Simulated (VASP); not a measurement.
# TiSb2 (I4/mcm) in VASP: further runs

The runs below take TiSb2 through relaxation of shape and atoms at fixed volume, relaxation of cell and atoms, with PBEsol.

All numbers are computed with VASP 6.6.1; they aren't measurements. Logs are shortened: lines on timing, memory, paths and dates and some standing lists are left out, and cuts for length are marked.

## Step 1: The cell of the first run

The structure is tetragonal, space group I4/mcm (No. 140). The conventional cell has a = 6.509 Å, b = 6.509 Å, c = 5.582 Å, α = 90.00°, β = 90.00°, γ = 90.00°. Within 3.7 Å of Ti (site symmetry 422) lie 2 Ti at 2.79 Å and 8 Sb at 2.84 Å. Within 3.7 Å of Sb (site symmetry m2m) lie 11 Sb at 2.82 to 3.49 Å and 4 Ti at 2.84 Å.

## Step 2: Relaxation of shape and atoms at fixed volume, PBEsol (19.71 Å³/atom)

File INCAR:

```
SYSTEM = TiSb2
ALGO = Normal ; EDIFF = 1E-6
EDIFFG = -0.01 ; ENCUT = 600
GGA = PS ; IBRION = 2
ISIF = 4 ; ISMEAR = 0
LASPH = .True. ; LCHARG = .False.
LREAL = .False. ; LWAVE = .False.
NELM = 80 ; NSW = 50
PREC = Accurate ; SIGMA = 0.1
```

File KPOINTS:

```
k-points
0
Gamma
  8 8 8
  0 0 0
```

File POSCAR:

```
TiSb2
1.0
   -3.2542648170      3.2542648170      2.7910216844
    3.2542648170     -3.2542648170      2.7910216844
    3.2542648170      3.2542648170     -2.7910216844
Ti Sb
2 4
Direct
    0.2500000000      0.2500000000      0.0000000000
    0.7500000000      0.7500000000      0.0000000000
    0.6530774864      0.1530774864      0.8061549728
    0.1530774864      0.3469225136      0.5000000000
    0.3469225136      0.8469225136      0.1938450272
    0.8469225136      0.6530774864      0.5000000000
```

Potentials or basis: VASP PAW PBE potentials, release 64 (Ti_sv, Sb).

Started as:

```bash
$ cat potpaw_PBE.64/Ti_sv/POTCAR potpaw_PBE.64/Sb/POTCAR > POTCAR
$ mpirun -np 1 vasp_std > vasp.out
```

OUTCAR:

```text
SYSTEM = TiSb2
   EDIFF = 1E-6
   EDIFFG = -0.01
   ENCUT = 600
   GGA = PS
   IBRION = 2
   ISIF = 4
   ISMEAR = 0
   LASPH = .True.
   LREAL = .False.
   NELM = 80
   NSW = 50
   PREC = Accurate

 ion  position               nearest neighbor table
   1  0.250  0.250  0.000-   2 2.79   2 2.79   6 2.84   3 2.84   4 2.84   5 2.84   4 2.84   6 2.84
                             3 2.84   5 2.84
   2  0.750  0.750  0.000-   1 2.79   1 2.79   5 2.84   3 2.84   5 2.84   6 2.84   6 2.84   3 2.84
                             4 2.84   4 2.84
   3  0.653  0.153  0.806-   5 2.82   2 2.84   1 2.84   2 2.84   1 2.84   5 3.31   5 3.31   6 3.43
                             4 3.43   4 3.43   6 3.43   6 3.49   4 3.49   4 3.49   6 3.49
   4  0.153  0.347  0.500-   6 2.82   1 2.84   2 2.84   1 2.84   2 2.84   6 3.31   6 3.31   5 3.43
                             3 3.43   3 3.43   5 3.43   5 3.49   5 3.49   3 3.49   3 3.49
   5  0.347  0.847  0.194-   3 2.82   1 2.84   2 2.84   1 2.84   2 2.84   3 3.31   3 3.31   6 3.43
                             4 3.43   6 3.43   4 3.43   4 3.49   6 3.49   6 3.49   4 3.49
   6  0.847  0.653  0.500-   4 2.82   2 2.84   1 2.84   2 2.84   1 2.84   4 3.31   4 3.31   5 3.43
                             3 3.43   3 3.43   5 3.43   5 3.49   5 3.49   3 3.49   3 3.49

  LATTYP: Found a body centered tetragonal cell.
 ALAT       =     6.5085296340
 C/A-ratio  =     0.8576504499

  Lattice vectors:

 A1 = (  -3.2542648170,   3.2542648170,   2.7910216844)
 A2 = (   3.2542648170,  -3.2542648170,   2.7910216844)
 A3 = (   3.2542648170,   3.2542648170,  -2.7910216844)

Analysis of symmetry for initial positions (statically):
=====================================================================
 Subroutine PRICEL returns:
 Original cell was already a primitive cell.

 Routine SETGRP: Setting up the symmetry group for a
 body centered tetragonal supercell.

 Subroutine GETGRP returns: Found 16 space group operations
 (whereof  8 operations were pure point group operations)
 out of a pool of 16 trial point group operations.

The static configuration has the point symmetry C_4h.
 The point group associated with its full space group is D_4h.

Analysis of symmetry for dynamics (positions and initial velocities):
=====================================================================
 Subroutine PRICEL returns:
 Original cell was already a primitive cell.

 Routine SETGRP: Setting up the symmetry group for a
 body centered tetragonal supercell.

 Subroutine GETGRP returns: Found 16 space group operations
 (whereof  8 operations were pure point group operations)
 out of a pool of 16 trial point group operations.

The dynamic configuration has the point symmetry C_4h.
 The point group associated with its full space group is D_4h.

 Subroutine INISYM returns: Found 16 space group operations
 (whereof  8 operations are pure point group operations),
 and found     1 'primitive' translations

----------------------------------------------------------------------------------------

                                     Primitive cell

  volume of cell :     118.2304

  direct lattice vectors                    reciprocal lattice vectors
    -3.254264817  3.254264817  2.791021684     0.000000000  0.153644534  0.179145867
     3.254264817 -3.254264817  2.791021684     0.153644534  0.000000000  0.179145867
     3.254264817  3.254264817 -2.791021684     0.153644534  0.153644534  0.000000000

  length of vectors
     5.382404764  5.382404764  5.382404764     0.236008230  0.236008230  0.217286183

  position of ions in fractional coordinates (direct lattice)
     0.250000000  0.250000000  0.000000000
     0.750000000  0.750000000  0.000000000
     0.653077486  0.153077486  0.806154973
     0.153077486  0.346922514  0.500000000
     0.346922514  0.846922514  0.193845027
     0.846922514  0.653077486  0.500000000

  ion indices of the primitive-cell ions
   primitive index   ion index
                 1           1
                 2           2
                 3           3
                 4           4
                 5           5
                 6           6

----------------------------------------------------------------------------------------

 KPOINTS: k-points

Automatic generation of k-mesh.
 Grid dimensions read from file:
 generate k-points for:    8    8    8

 Generating k-lattice:

  Cartesian coordinates                     Fractional coordinates (reciprocal lattice)
[... 45 lines left out ...]
   dimension x,y,z NGX =    48 NGY =   48 NGZ =   48
   dimension x,y,z NGXF=    96 NGYF=   96 NGZF=   96
   ions per type =               2   4
   NGX,Y,Z   is equivalent  to a cutoff of  14.83, 14.83, 14.83 a.u.
   NGXF,Y,Z  is equivalent  to a cutoff of  29.65, 29.65, 29.65 a.u.
 SYSTEM =  TiSb2
   PREC   = accura    normal or accurate (medium, high low for compatibility)
   ISTART =      0    job   : 0-new  1-cont  2-samecut
   ICHARG =      2    charge: 1-file 2-atom 10-const
   ISPIN  =      1    spin polarized calculation?
   LNONCOLLINEAR =      F non collinear calculations
   LSORBIT =      F    spin-orbit coupling
   LASPH  =      T    aspherical Exc in radial PAW
   ENCUT  =  600.0 eV  44.10 Ry    6.64 a.u.  10.75 10.75 10.75*2*pi/ulx,y,z
   NELM   =     80;   NELMIN=  2; NELMDL= -5     # of ELM steps
   EDIFF  = 0.1E-05   stopping-criterion for ELM
   LREAL  =      F    real-space projection
   EDIFFG = -.1E-01   stopping-criterion for IOM
   NSW    =     50    number of steps for IOM
   IBRION =      2    ionic relax: 0-MD 1-quasi-New 2-CG
   NFREE  =      1    steps in history (QN), initial steepest desc. (CG)
   ISIF   =      4    stress and relaxation
   ISYM   =      2    0-nonsym 1-usesym 2-fastsym
   POTIM  = 0.5000    time-step for ionic-motion
   TEBEG  =    0.0;   TEEND  =   0.0 temperature during run
   PSTRESS=    0.0 pullay stress
   NELECT =      44.0000    total number of electrons
   NUPDOWN=      -1.0000    fix difference up-down
   EMIN   =  10.00;   EMAX   =-10.00  energy-range for DOS
   EFERMI =   0.00;   METHOD = LEGACY
   ISMEAR =     0;   SIGMA  =   0.10  broadening in eV -4-tet -1-fermi 0-gaus
   EFERMI_NEDOS =   21; number of points for ismear=-14 and -15
   IALGO  =     38    algorithm
   IMIX   =      4    mixing-type and parameters
     AMIX     =   0.40;   BMIX     =  1.00
     AMIX_MAG =   1.60;   BMIX_MAG =  1.00
  volume/ion in A,a.u.               =      19.71       132.98
  Fermi-wavevector in a.u.,A,eV,Ry     =   1.177559  2.225264 18.866458  1.386646
  Thomas-Fermi vector in A             =   2.313904
   LORBIT       =      0    0 simple, 1 ext, 2 COOP (PROOUT), +10 PAW based schemes
   GGA     = PS    functional components
   LHFCALC =     F    Hartree Fock is set to
   AEXX    =    0.0000 exact exchange contribution
   IVDW    =     0    specifies the selected vdW correction
   LEPSILON=     F    determine dielectric tensor
   LRPA    =     F    only Hartree local field effects (RPA)
 conjugate gradient relaxation of ions
 non-spin polarized calculation
 Gauss-broadening in eV      SIGMA  =   0.10
  energy-cutoff  :      600.00
  volume of cell :      118.23
 maximum number of plane-waves:      3978
 NGX is ok and might be reduce to    48
   NGX = 21   NGY = 21   NGZ = 21

--------------------------------------- Ionic step        1  -------------------------------------------

 number of electron      43.9999995 magnetization

 Free energy of the ion-electron system (eV)
  ---------------------------------------------------
  ext. energy  EPLUGINS =         0.00000000
  ---------------------------------------------------
  free energy    TOTEN  =       -37.57639830 eV

  energy without entropy =      -37.56881732  energy(sigma->0) =      -37.57260781

------------------------ aborting loop because EDIFF is reached ----------------------------------------

  FORCE on cell =-STRESS in cart. coord.  units (eV):
  Direction    XX          YY          ZZ          XY          YZ          ZX
  --------------------------------------------------------------------------------------
  -------------------------------------------------------------------------------------
  Total        5.4720855      5.4720855      5.0462634      0.0000000      0.0000000     -0.0000000
  in kB       74.1539808     74.1539808     68.3835297      0.0000000      0.0000000     -0.0000000
  external PRESSURE =      72.2304971 kB  Pullay stress =       0.0000000 kB

 VOLUME and BASIS-vectors are now :
 -----------------------------------------------------------------------------
  energy-cutoff  :      600.00
  volume of cell :      118.23
      direct lattice vectors                 reciprocal lattice vectors
    -3.254264817  3.254264817  2.791021684     0.000000000  0.153644534  0.179145867
     3.254264817 -3.254264817  2.791021684     0.153644534  0.000000000  0.179145867
     3.254264817  3.254264817 -2.791021684     0.153644534  0.153644534  0.000000000

 POSITION                                       TOTAL-FORCE (eV/Angst)
 -----------------------------------------------------------------------------------
      0.00000      0.00000      1.39551         0.000000     -0.000000     -0.000000
      0.00000      0.00000      4.18653         0.000000     -0.000000     -0.000000
      0.99631      4.25057      0.00000         0.044971      0.044971     -0.000000
      2.25796      0.99631      0.00000        -0.044971      0.044971      0.000000
      2.25796     -0.99631      2.79102        -0.044971     -0.044971      0.000000
      0.99631      2.25796      2.79102         0.044971     -0.044971     -0.000000
 -----------------------------------------------------------------------------------
    total drift:                               -0.000000     -0.000000      0.000000

  FREE ENERGIE OF THE ION-ELECTRON SYSTEM (eV)
  ---------------------------------------------------
  free  energy   TOTEN  =       -37.5763983015 eV

  energy  without entropy=      -37.5688173189  energy(sigma->0) =      -37.57260781

--------------------------------------- Ionic step        2  -------------------------------------------

 number of electron      43.9999996 magnetization

 Free energy of the ion-electron system (eV)
  ---------------------------------------------------
  ext. energy  EPLUGINS =         0.00000000
  ---------------------------------------------------
  free energy    TOTEN  =       -37.57742273 eV

  energy without entropy =      -37.56962930  energy(sigma->0) =      -37.57352602

 E-fermi :  10.8217     XC(G=0): -11.4798

 val. band max:       10.8079435097   @ k =   0.2500   0.2500   0.2500
 cond. band min:      10.8309719475   @ k =   0.3750   0.2500   0.1250
 fundamental gap:      0.0230284378
 Fermi energy:        10.8217300914

 k-point     1 :       0.0000    0.0000    0.0000
  band No.  band energies     occupation
      1     -45.7721      2.00000
      2     -45.7014      2.00000
      3     -22.3746      2.00000
      4     -22.2312      2.00000
      5     -22.2312      2.00000
      6     -22.1637      2.00000
[... 685 lines left out ...]
     25      12.4428      0.00000
     26      12.4428      0.00000

 [... further k-points ...]

------------------------ aborting loop because EDIFF is reached ----------------------------------------

  FORCE on cell =-STRESS in cart. coord.  units (eV):
  Direction    XX          YY          ZZ          XY          YZ          ZX
  --------------------------------------------------------------------------------------
  -------------------------------------------------------------------------------------
  Total        5.3359323      5.3359323      5.2459492      0.0000000      0.0000000      0.0000000
  in kB       72.3089261     72.3089261     71.0895362      0.0000000      0.0000000      0.0000000
  external PRESSURE =      71.9024628 kB  Pullay stress =       0.0000000 kB

 VOLUME and BASIS-vectors are now :
 -----------------------------------------------------------------------------
  energy-cutoff  :      600.00
  volume of cell :      118.23
      direct lattice vectors                 reciprocal lattice vectors
    -3.257983045  3.257983045  2.784654718     0.000000000  0.153469184  0.179555475
     3.257983045 -3.257983045  2.784654718     0.153469184  0.000000000  0.179555475
     3.257983045  3.257983045 -2.784654718     0.153469184  0.153469184  0.000000000

 POSITION                                       TOTAL-FORCE (eV/Angst)
 -----------------------------------------------------------------------------------
      0.00000      0.00000      1.39233         0.000000      0.000000      0.000000
      0.00000      0.00000      4.17698         0.000000      0.000000      0.000000
      0.99962      4.25760      0.00000         0.006069      0.006069      0.000000
      2.25836      0.99962      0.00000        -0.006069      0.006069     -0.000000
      2.25836     -0.99962      2.78465        -0.006069     -0.006069      0.000000
      0.99962      2.25836      2.78465         0.006069     -0.006069     -0.000000
 -----------------------------------------------------------------------------------
    total drift:                               -0.000000     -0.000000     -0.000000

  FREE ENERGIE OF THE ION-ELECTRON SYSTEM (eV)
  ---------------------------------------------------
  free  energy   TOTEN  =       -37.5774227314 eV

  energy  without entropy=      -37.5696293034  energy(sigma->0) =      -37.57352602

 reached required accuracy - stopping structural energy minimisation
```

It took 8.8 min on 1 thread of Intel Xeon Platinum 8259CL at 2.50GHz (Skylake/Cascade Lake), shared host; peak memory 0.45 GiB.

Results:

```
Free energy                  : -37.5774 eV
Energy gained by relaxing    : 0.2 meV/atom
Ionic steps                  : 2
Pressure after relaxing      : 7.2 GPa
Largest force after relaxing : 0.009 eV/Å
Band gap on the k mesh       : zero (bands 22 and 23 overlap by 0.63 eV)
```

Forces in eV/Å, atoms in the order of the input:
```
Ti   0.000  0.000  0.000
Ti   0.000  0.000  0.000
Sb   0.006  0.006  0.000
Sb  -0.006  0.006  0.000
Sb  -0.006 -0.006  0.000
Sb   0.006 -0.006  0.000
```

Stress tensor (GPa, compression positive):
```
7.23 0.00 0.00
0.00 7.23 0.00
0.00 0.00 7.11
```

Step by step:
```csv
step,energy change (eV),largest force (eV/Å),pressure (GPa),volume (Å³)
1,0.0000,0.0636,7.22,118.23
2,-0.0010,0.0086,7.19,118.23
```

Final structure:
```
CELL_PARAMETERS angstrom
-3.25798 3.25798 2.78465
3.25798 -3.25798 2.78465
3.25798 3.25798 -2.78465
ATOMIC_POSITIONS crystal
Ti 0.25000 0.25000 0.00000
Ti 0.75000 0.75000 0.00000
Sb 0.65341 0.15341 0.80682
Sb 0.15341 0.34659 0.50000
Sb 0.34659 0.84659 0.19318
Sb 0.84659 0.65341 0.50000
```

Levels at points of the mesh, in eV from the Fermi level:
```tsv
k point	band 19	band 20	band 21	band 22	band 23	band 24	band 25	band 26
(0.00, 0.00, 0.00)	-3.34	-2.50	-1.91	-1.04	0.38	0.83	1.62	1.62
(0.50, 0.00, 0.00)	-1.34	-1.34	-0.62	-0.62	0.52	0.52	1.04	1.04
(0.50, 0.50, 0.00)	-2.64	-2.01	-0.88	-0.77	0.42	0.71	1.22	2.05
(0.50, 0.50, 0.50)	-0.69	-0.62	-0.59	0.61	0.61	0.67	0.80	2.12
```

Caveat: the PAW data sets were made with another functional, which shifts forces and pressure a little; spin-orbit coupling is left out, which moves the levels of the heavy elements.

## Step 3: Relaxation of shape and atoms at fixed volume, PBEsol (20.33 Å³/atom)

This run uses another cell than the first one, of 20.33 Å³/atom.

File INCAR:

```
SYSTEM = TiSb2
PREC = Accurate ; ENCUT = 600
EDIFF = 1E-6 ; ISMEAR = 0
SIGMA = 0.1 ; LREAL = .False.
LASPH = .True. ; NELM = 60
ALGO = Normal ; ISIF = 4
LWAVE = .False. ; LCHARG = .False.
GGA = PS ; IBRION = 2
NSW = 50 ; EDIFFG = -0.01
```

File KPOINTS:

```
Automatic mesh
0
Gamma
  8 8 8
  0 0 0
```

File POSCAR:

```
TiSb2
1.0
   -3.2840069309      3.2840069309      2.8281649985
    3.2840069309     -3.2840069309      2.8281649985
    3.2840069309      3.2840069309     -2.8281649985
Ti Sb
2 4
Direct
    0.2500000000      0.2500000000      0.0000000000
    0.7500000000      0.7500000000      0.0000000000
    0.6530026771      0.1530026771      0.8060053543
    0.1530026771      0.3469973229      0.5000000000
    0.3469973229      0.8469973229      0.1939946457
    0.8469973229      0.6530026771      0.5000000000
```

Potentials or basis: VASP PAW PBE potentials, release 64 (Ti_sv, Sb).

Started as:

```bash
$ cat potpaw_PBE.64/Ti_sv/POTCAR potpaw_PBE.64/Sb/POTCAR > POTCAR
$ mpirun -np 1 vasp_std > vasp.out
```

Wall time 11 min (1 thread of Intel Xeon Platinum 8259CL at 2.50GHz (Skylake/Cascade Lake), shared host); peak memory 0.47 GiB.

It converged, with:

| Quantity | Value |
| --- | --- |
| Free energy | -37.7006 eV |
| Energy gained by relaxing | 0.2 meV/atom |
| Ionic steps | 3 |
| Pressure after relaxing | 3.3 GPa |
| Largest force after relaxing | 0.005 eV/Å |
| Band gap on the k mesh | zero (bands 22 and 23 overlap by 0.60 eV) |

Forces in eV/Å, atoms in the order of the input:
```
Ti   0.000  0.000  0.000
Ti   0.000  0.000  0.000
Sb  -0.003 -0.003  0.000
Sb   0.003 -0.003  0.000
Sb   0.003  0.003  0.000
Sb  -0.003  0.003  0.000
```

Step by step:
| step | energy change (eV) | largest force (eV/Å) | pressure (GPa) | volume (Å³) |
| --- | --- | --- | --- | --- |
| 1 | 0.0000 | 0.0442 | 3.39 | 122.00 |
| 2 | -0.0009 | 0.0083 | 3.37 | 122.00 |
| 3 | -0.0009 | 0.0048 | 3.34 | 122.00 |

Final structure:
```cif
data_structure
_symmetry_space_group_name_H-M 'P 1'
_symmetry_Int_Tables_number 1
_cell_length_a 5.4393
_cell_length_b 5.4393
_cell_length_c 5.4393
_cell_angle_alpha 105.584
_cell_angle_beta 105.584
_cell_angle_gamma 117.561
_cell_volume 122.00
loop_
_atom_site_label
_atom_site_type_symbol
_atom_site_fract_x
_atom_site_fract_y
_atom_site_fract_z
_atom_site_occupancy
Ti1 Ti 0.25000 0.25000 0.00000 1
Ti2 Ti 0.75000 0.75000 0.00000 1
Sb1 Sb 0.65332 0.15332 0.80663 1
Sb2 Sb 0.15332 0.34668 0.50000 1
Sb3 Sb 0.34668 0.84668 0.19337 1
Sb4 Sb 0.84668 0.65332 0.50000 1
```

Levels at points of the mesh, in eV from the Fermi level:
| k point | band 18 | band 19 | band 20 | band 21 | band 22 | band 23 | band 24 | band 25 | band 26 |
| --- | --- | --- | --- | --- | --- | --- | --- | --- | --- |
| (0.00, 0.00, 0.00) | -3.23 | -3.23 | -2.49 | -1.82 | -0.99 | 0.36 | 0.81 | 1.53 | 1.53 |
| (0.50, 0.00, 0.00) | -2.05 | -1.31 | -1.31 | -0.61 | -0.61 | 0.50 | 0.50 | 1.01 | 1.01 |
| (0.50, 0.50, 0.00) | -2.82 | -2.58 | -1.98 | -0.83 | -0.73 | 0.36 | 0.69 | 1.16 | 1.96 |
| (0.50, 0.50, 0.50) | -2.20 | -0.64 | -0.62 | -0.59 | 0.60 | 0.60 | 0.66 | 0.78 | 2.05 |

Caveat: the PAW data sets were made with another functional, which shifts forces and pressure a little; spin-orbit coupling is left out, which moves the levels of the heavy elements.

(Part 1 of 2 ends here.)

The gap in the log of VASP goes by the Fermi energy; the results here count the filled bands.